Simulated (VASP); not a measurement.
# Mg3InP (Pm-3m) in VASP: single point with PBE

Aim: the single point of Mg3InP with PBE.

Everything below comes from runs of VASP 6.6.1. Logs are shortened: lines on timing, memory, paths and dates and some standing lists are left out, and cuts for length are marked.

## 1. The cell of the first run

Symmetry: Pm-3m, No. 221, cubic system. The conventional cell has a = 4.944 Å, b = 4.944 Å, c = 4.944 Å, α = 90.00°, β = 90.00°, γ = 90.00°. Within 4.6 Å of In (site symmetry m-3m) lie 12 Mg at 3.50 Å and 8 P at 4.28 Å. Within 3.3 Å of P (site symmetry m-3m) lie 6 Mg at 2.47 Å. Mg (site symmetry 4/mmm) has 2 P at 2.47 Å within 3.3 Å.

## 2. Single point, PBE, non-collinear spin, zero start, spin-orbit coupling

INCAR

```
SYSTEM = Mg3InP
  ALGO = Normal
  EDIFF = 1E-6
  ENCUT = 520
  GGA = PE
  GGA_COMPAT = .False.
  ISIF = 2
  ISMEAR = -1
  LASPH = .True.
  LCHARG = .False.
  LORBIT = 11
  LORBMOM = .True.
  LREAL = .False.
  LSORBIT = .True.
  LWAVE = .False.
  MAGMOM = 0 0 0 0 0 0 0 0 0 0 0 0 0 0 0
  NBANDS = 39
  NELM = 150
  PREC = Accurate
  SIGMA = 0.1
```

KPOINTS

```
k-points
0
Gamma
  6 6 6
  0 0 0
```

POSCAR

```
Mg3InP
1.0
    4.9442831510      0.0000000000      0.0000000000
    0.0000000000      4.9442831510      0.0000000000
    0.0000000000      0.0000000000      4.9442831510
In P Mg
1 1 3
Direct
    0.0000000000      0.0000000000      0.0000000000
    0.5000000000      0.5000000000      0.5000000000
    0.0000000000      0.5000000000      0.5000000000
    0.5000000000      0.0000000000      0.5000000000
    0.5000000000      0.5000000000      0.0000000000
```

Potentials or basis: VASP PAW PBE potentials, release 64 (In_d, P, Mg).

On the command line:

```console
> cat potpaw_PBE.64/In_d/POTCAR potpaw_PBE.64/P/POTCAR potpaw_PBE.64/Mg/POTCAR > POTCAR
> mpirun -np 1 vasp_ncl > vasp.out
```

OUTCAR:

```text
SYSTEM = Mg3InP
   EDIFF = 1E-6
   ENCUT = 520
   GGA = PE
   ISIF = 2
   ISMEAR = -1
   LASPH = .True.
   LORBIT = 11
   LREAL = .False.
   LSORBIT = .True.
   NELM = 150
   PREC = Accurate

 ion  position               nearest neighbor table
   1  0.000  0.000  0.000-   3 3.50   4 3.50   5 3.50   3 3.50   4 3.50   3 3.50   5 3.50   3 3.50
                             4 3.50   5 3.50   4 3.50   5 3.50
   2  0.500  0.500  0.500-   3 2.47   4 2.47   5 2.47   5 2.47   4 2.47   3 2.47
   3  0.000  0.500  0.500-   2 2.47   2 2.47   4 3.50   5 3.50   1 3.50   5 3.50   1 3.50   4 3.50
                             1 3.50   1 3.50   4 3.50   5 3.50   5 3.50   4 3.50
   4  0.500  0.000  0.500-   2 2.47   2 2.47   3 3.50   5 3.50   1 3.50   5 3.50   1 3.50   3 3.50
                             5 3.50   5 3.50   1 3.50   3 3.50   1 3.50   3 3.50
   5  0.500  0.500  0.000-   2 2.47   2 2.47   3 3.50   4 3.50   1 3.50   3 3.50   4 3.50   1 3.50
                             4 3.50   4 3.50   1 3.50   3 3.50   3 3.50   1 3.50

  LATTYP: Found a simple cubic cell.
 ALAT       =     4.9442831510

  Lattice vectors:

 A1 = (   4.9442831510,   0.0000000000,   0.0000000000)
 A2 = (   0.0000000000,   4.9442831510,   0.0000000000)
 A3 = (   0.0000000000,   0.0000000000,   4.9442831510)

Analysis of symmetry for initial positions (statically):
=====================================================================
 Subroutine PRICEL returns:
 Original cell was already a primitive cell.

 Routine SETGRP: Setting up the symmetry group for a
 simple cubic supercell.

 Subroutine GETGRP returns: Found 48 space group operations
 (whereof 48 operations were pure point group operations)
 out of a pool of 48 trial point group operations.

The static configuration has the point symmetry O_h .

Analysis of symmetry for dynamics (positions and initial velocities):
=====================================================================
 Subroutine PRICEL returns:
 Original cell was already a primitive cell.

 Routine SETGRP: Setting up the symmetry group for a
 simple cubic supercell.

 Subroutine GETGRP returns: Found 48 space group operations
 (whereof 48 operations were pure point group operations)
 out of a pool of 48 trial point group operations.

The dynamic configuration has the point symmetry O_h .

Analysis of structural, dynamic, and magnetic symmetry:
=====================================================================
 Subroutine PRICEL returns:
 Original cell was already a primitive cell.

 Routine SETGRP: Setting up the symmetry group for a
 simple cubic supercell.

 Subroutine GETGRP returns: Found 48 space group operations
 (whereof 48 operations were pure point group operations)
 out of a pool of 48 trial point group operations.

The overall configuration has the point symmetry O_h .

 Subroutine INISYM returns: Found 48 space group operations
 (whereof 48 operations are pure point group operations),
 and found     1 'primitive' translations

----------------------------------------------------------------------------------------

                                     Primitive cell

  volume of cell :     120.8676

  direct lattice vectors                    reciprocal lattice vectors
     4.944283151  0.000000000  0.000000000     0.202253789  0.000000000  0.000000000
     0.000000000  4.944283151  0.000000000     0.000000000  0.202253789  0.000000000
     0.000000000  0.000000000  4.944283151     0.000000000  0.000000000  0.202253789

  length of vectors
     4.944283151  4.944283151  4.944283151     0.202253789  0.202253789  0.202253789

  position of ions in fractional coordinates (direct lattice)
     0.000000000  0.000000000  0.000000000
     0.500000000  0.500000000  0.500000000
     0.000000000  0.500000000  0.500000000
     0.500000000  0.000000000  0.500000000
     0.500000000  0.500000000  0.000000000

  ion indices of the primitive-cell ions
   primitive index   ion index
                 1           1
                 2           2
[... 126 lines left out ...]
 cond. band min:       4.1018977609   @ k =   0.3333   0.1667   0.0000
 fundamental gap:      0.0334443158
 Fermi energy:         4.0813223544

 k-point     1 :       0.0000    0.0000    0.0000
  band No.  band energies     occupation
      1     -10.7226      1.00000
      2     -10.7226      1.00000
      3     -10.7226      1.00000
      4     -10.7226      1.00000
      5      -9.8686      1.00000
      6      -9.8686      1.00000
[... 769 lines left out ...]
     35       9.9039      0.00000
     36       9.9039      0.00000
 [bands above 36 left out]

------------------------ aborting loop because EDIFF is reached ----------------------------------------

  FORCE on cell =-STRESS in cart. coord.  units (eV):
  Direction    XX          YY          ZZ          XY          YZ          ZX
  --------------------------------------------------------------------------------------
  -------------------------------------------------------------------------------------
  Total       -0.1275906     -0.1275906     -0.1275906     -0.0000000     -0.0000000     -0.0000000
  in kB       -1.6912943     -1.6912943     -1.6912943     -0.0000000     -0.0000000     -0.0000000
  external PRESSURE =      -1.6912943 kB  Pullay stress =       0.0000000 kB

 VOLUME and BASIS-vectors are now :
 -----------------------------------------------------------------------------
  energy-cutoff  :      520.00
  volume of cell :      120.87
      direct lattice vectors                 reciprocal lattice vectors
     4.944283151  0.000000000  0.000000000     0.202253789  0.000000000  0.000000000
     0.000000000  4.944283151  0.000000000     0.000000000  0.202253789  0.000000000
     0.000000000  0.000000000  4.944283151     0.000000000  0.000000000  0.202253789

 POSITION                                       TOTAL-FORCE (eV/Angst)
 -----------------------------------------------------------------------------------
      0.00000      0.00000      0.00000         0.000000      0.000000      0.000000
      2.47214      2.47214      2.47214         0.000000      0.000000      0.000000
      0.00000      2.47214      2.47214         0.000000      0.000000      0.000000
      2.47214      0.00000      2.47214         0.000000      0.000000      0.000000
      2.47214      2.47214      0.00000         0.000000      0.000000      0.000000
 -----------------------------------------------------------------------------------
    total drift:                               -0.000000      0.000000      0.000000

  FREE ENERGIE OF THE ION-ELECTRON SYSTEM (eV)
  ---------------------------------------------------
  free  energy   TOTEN  =       -13.1092410241 eV

  energy  without entropy=      -13.0204912073  energy(sigma->0) =      -13.06486612

 orbital moment (x)

 # of ion     p       d       tot
 ----------------------------------------
  1        -0.000   0.000  -0.000
  2        -0.000   0.000  -0.000
  3         0.000   0.000   0.000
  4        -0.000  -0.000  -0.000
  5        -0.000  -0.000  -0.000
 ----------------------------------------
           -0.000   0.000  -0.000

 orbital moment (y)

 # of ion     p       d       tot
 ----------------------------------------
  1        -0.000  -0.000  -0.000
  2         0.000   0.000   0.000
  3        -0.000   0.000  -0.000
  4        -0.000  -0.000  -0.000
  5        -0.000   0.000   0.000
 ----------------------------------------
            0.000  -0.000   0.000

 orbital moment (z)

 # of ion     p       d       tot
 ----------------------------------------
  1         0.000   0.000   0.000
  2         0.000   0.000   0.000
  3         0.000   0.000   0.000
  4         0.000  -0.000  -0.000
  5         0.000   0.000   0.000
 ----------------------------------------
            0.000   0.000   0.000

 Spin-Orbit-Coupling matrix elements

 Ion:    1  E_soc:     -0.0794097
 l=   1
     0.0000000    -0.0067704    -0.0067704
    -0.0067704     0.0000000    -0.0067704
    -0.0067704    -0.0067704     0.0000000
 l=   2
     0.0000000    -0.0012964     0.0000000    -0.0012964    -0.0051682
    -0.0012964     0.0000000    -0.0038761    -0.0012964    -0.0012920
     0.0000000    -0.0038761     0.0000000    -0.0038761     0.0000000
    -0.0012964    -0.0012964    -0.0038761     0.0000000    -0.0012920
    -0.0051682    -0.0012920     0.0000000    -0.0012920     0.0000000
 l=   3
     0.0000000     0.0000000     0.0000000     0.0000000     0.0000000     0.0000000     0.0000000
     0.0000000     0.0000000     0.0000000     0.0000000     0.0000000     0.0000000     0.0000000
     0.0000000     0.0000000     0.0000000     0.0000000     0.0000000     0.0000000     0.0000000
     0.0000000     0.0000000     0.0000000     0.0000000     0.0000000     0.0000000     0.0000000
[... 69 lines left out ...]
 l=   2
     0.0000000     0.0000000     0.0000000     0.0000000     0.0000001
     0.0000000     0.0000000    -0.0000000    -0.0000000    -0.0000000
     0.0000000    -0.0000000     0.0000000    -0.0000000     0.0000000
     0.0000000    -0.0000000    -0.0000000     0.0000000    -0.0000000
     0.0000001    -0.0000000     0.0000000    -0.0000000     0.0000000
 l=   3
     0.0000000     0.0000000     0.0000000     0.0000000     0.0000000     0.0000000     0.0000000
     0.0000000     0.0000000     0.0000000     0.0000000     0.0000000     0.0000000     0.0000000
     0.0000000     0.0000000     0.0000000     0.0000000     0.0000000     0.0000000     0.0000000
     0.0000000     0.0000000     0.0000000     0.0000000     0.0000000     0.0000000     0.0000000
     0.0000000     0.0000000     0.0000000     0.0000000     0.0000000     0.0000000     0.0000000
     0.0000000     0.0000000     0.0000000     0.0000000     0.0000000     0.0000000     0.0000000
     0.0000000     0.0000000     0.0000000     0.0000000     0.0000000     0.0000000     0.0000000

 total charge

# of ion       s       p       d       tot
------------------------------------------
    1        0.964   0.532   9.821  11.317
    2        1.053   1.584   0.000   2.636
    3        0.171   0.125   0.027   0.323
    4        0.171   0.125   0.027   0.323
    5        0.171   0.125   0.027   0.323
--------------------------------------------------
tot          2.531   2.491   9.901  14.922

 magnetization (x)

# of ion       s       p       d       tot
------------------------------------------
    1        0.000   0.000   0.000   0.000
    2        0.000   0.000   0.000   0.000
    3       -0.000   0.000  -0.000  -0.000
    4        0.000   0.000  -0.000   0.000
    5       -0.000   0.000   0.000  -0.000
--------------------------------------------------
tot          0.000   0.000   0.000   0.000

 magnetization (y)

# of ion       s       p       d       tot
------------------------------------------
    1        0.000  -0.000  -0.000   0.000
    2        0.000   0.000   0.000   0.000
    3       -0.000   0.000   0.000  -0.000
    4       -0.000   0.000   0.000  -0.000
    5        0.000   0.000  -0.000   0.000
--------------------------------------------------
tot          0.000   0.000  -0.000   0.000

 magnetization (z)

# of ion       s       p       d       tot
------------------------------------------
    1        0.000  -0.000  -0.000   0.000
    2       -0.000  -0.000   0.000  -0.000
    3        0.000  -0.000  -0.000   0.000
    4       -0.000   0.000  -0.000  -0.000
    5       -0.000   0.000   0.000  -0.000
--------------------------------------------------
tot          0.000  -0.000  -0.000   0.000
```

Run time: 2 min. Hardware: 1 thread of Intel Xeon 6975P-C (Granite Rapids), shared host; peak memory 0.56 GiB.

Results:

```yaml
Free_energy: -13.1092 eV
Pressure: -0.2 GPa
Net_moment: 0.00 μB per cell
Valence_electrons_inside_the_program's_atomic_spheres: In 11.32; P 2.64; Mg 0.32
```

Moments on the atoms (μB; x, y, z):
```
In  0.00 0.00 0.00
P   0.00 0.00 0.00
Mg  0.00 0.00 0.00
Mg  0.00 0.00 0.00
Mg  0.00 0.00 0.00
```
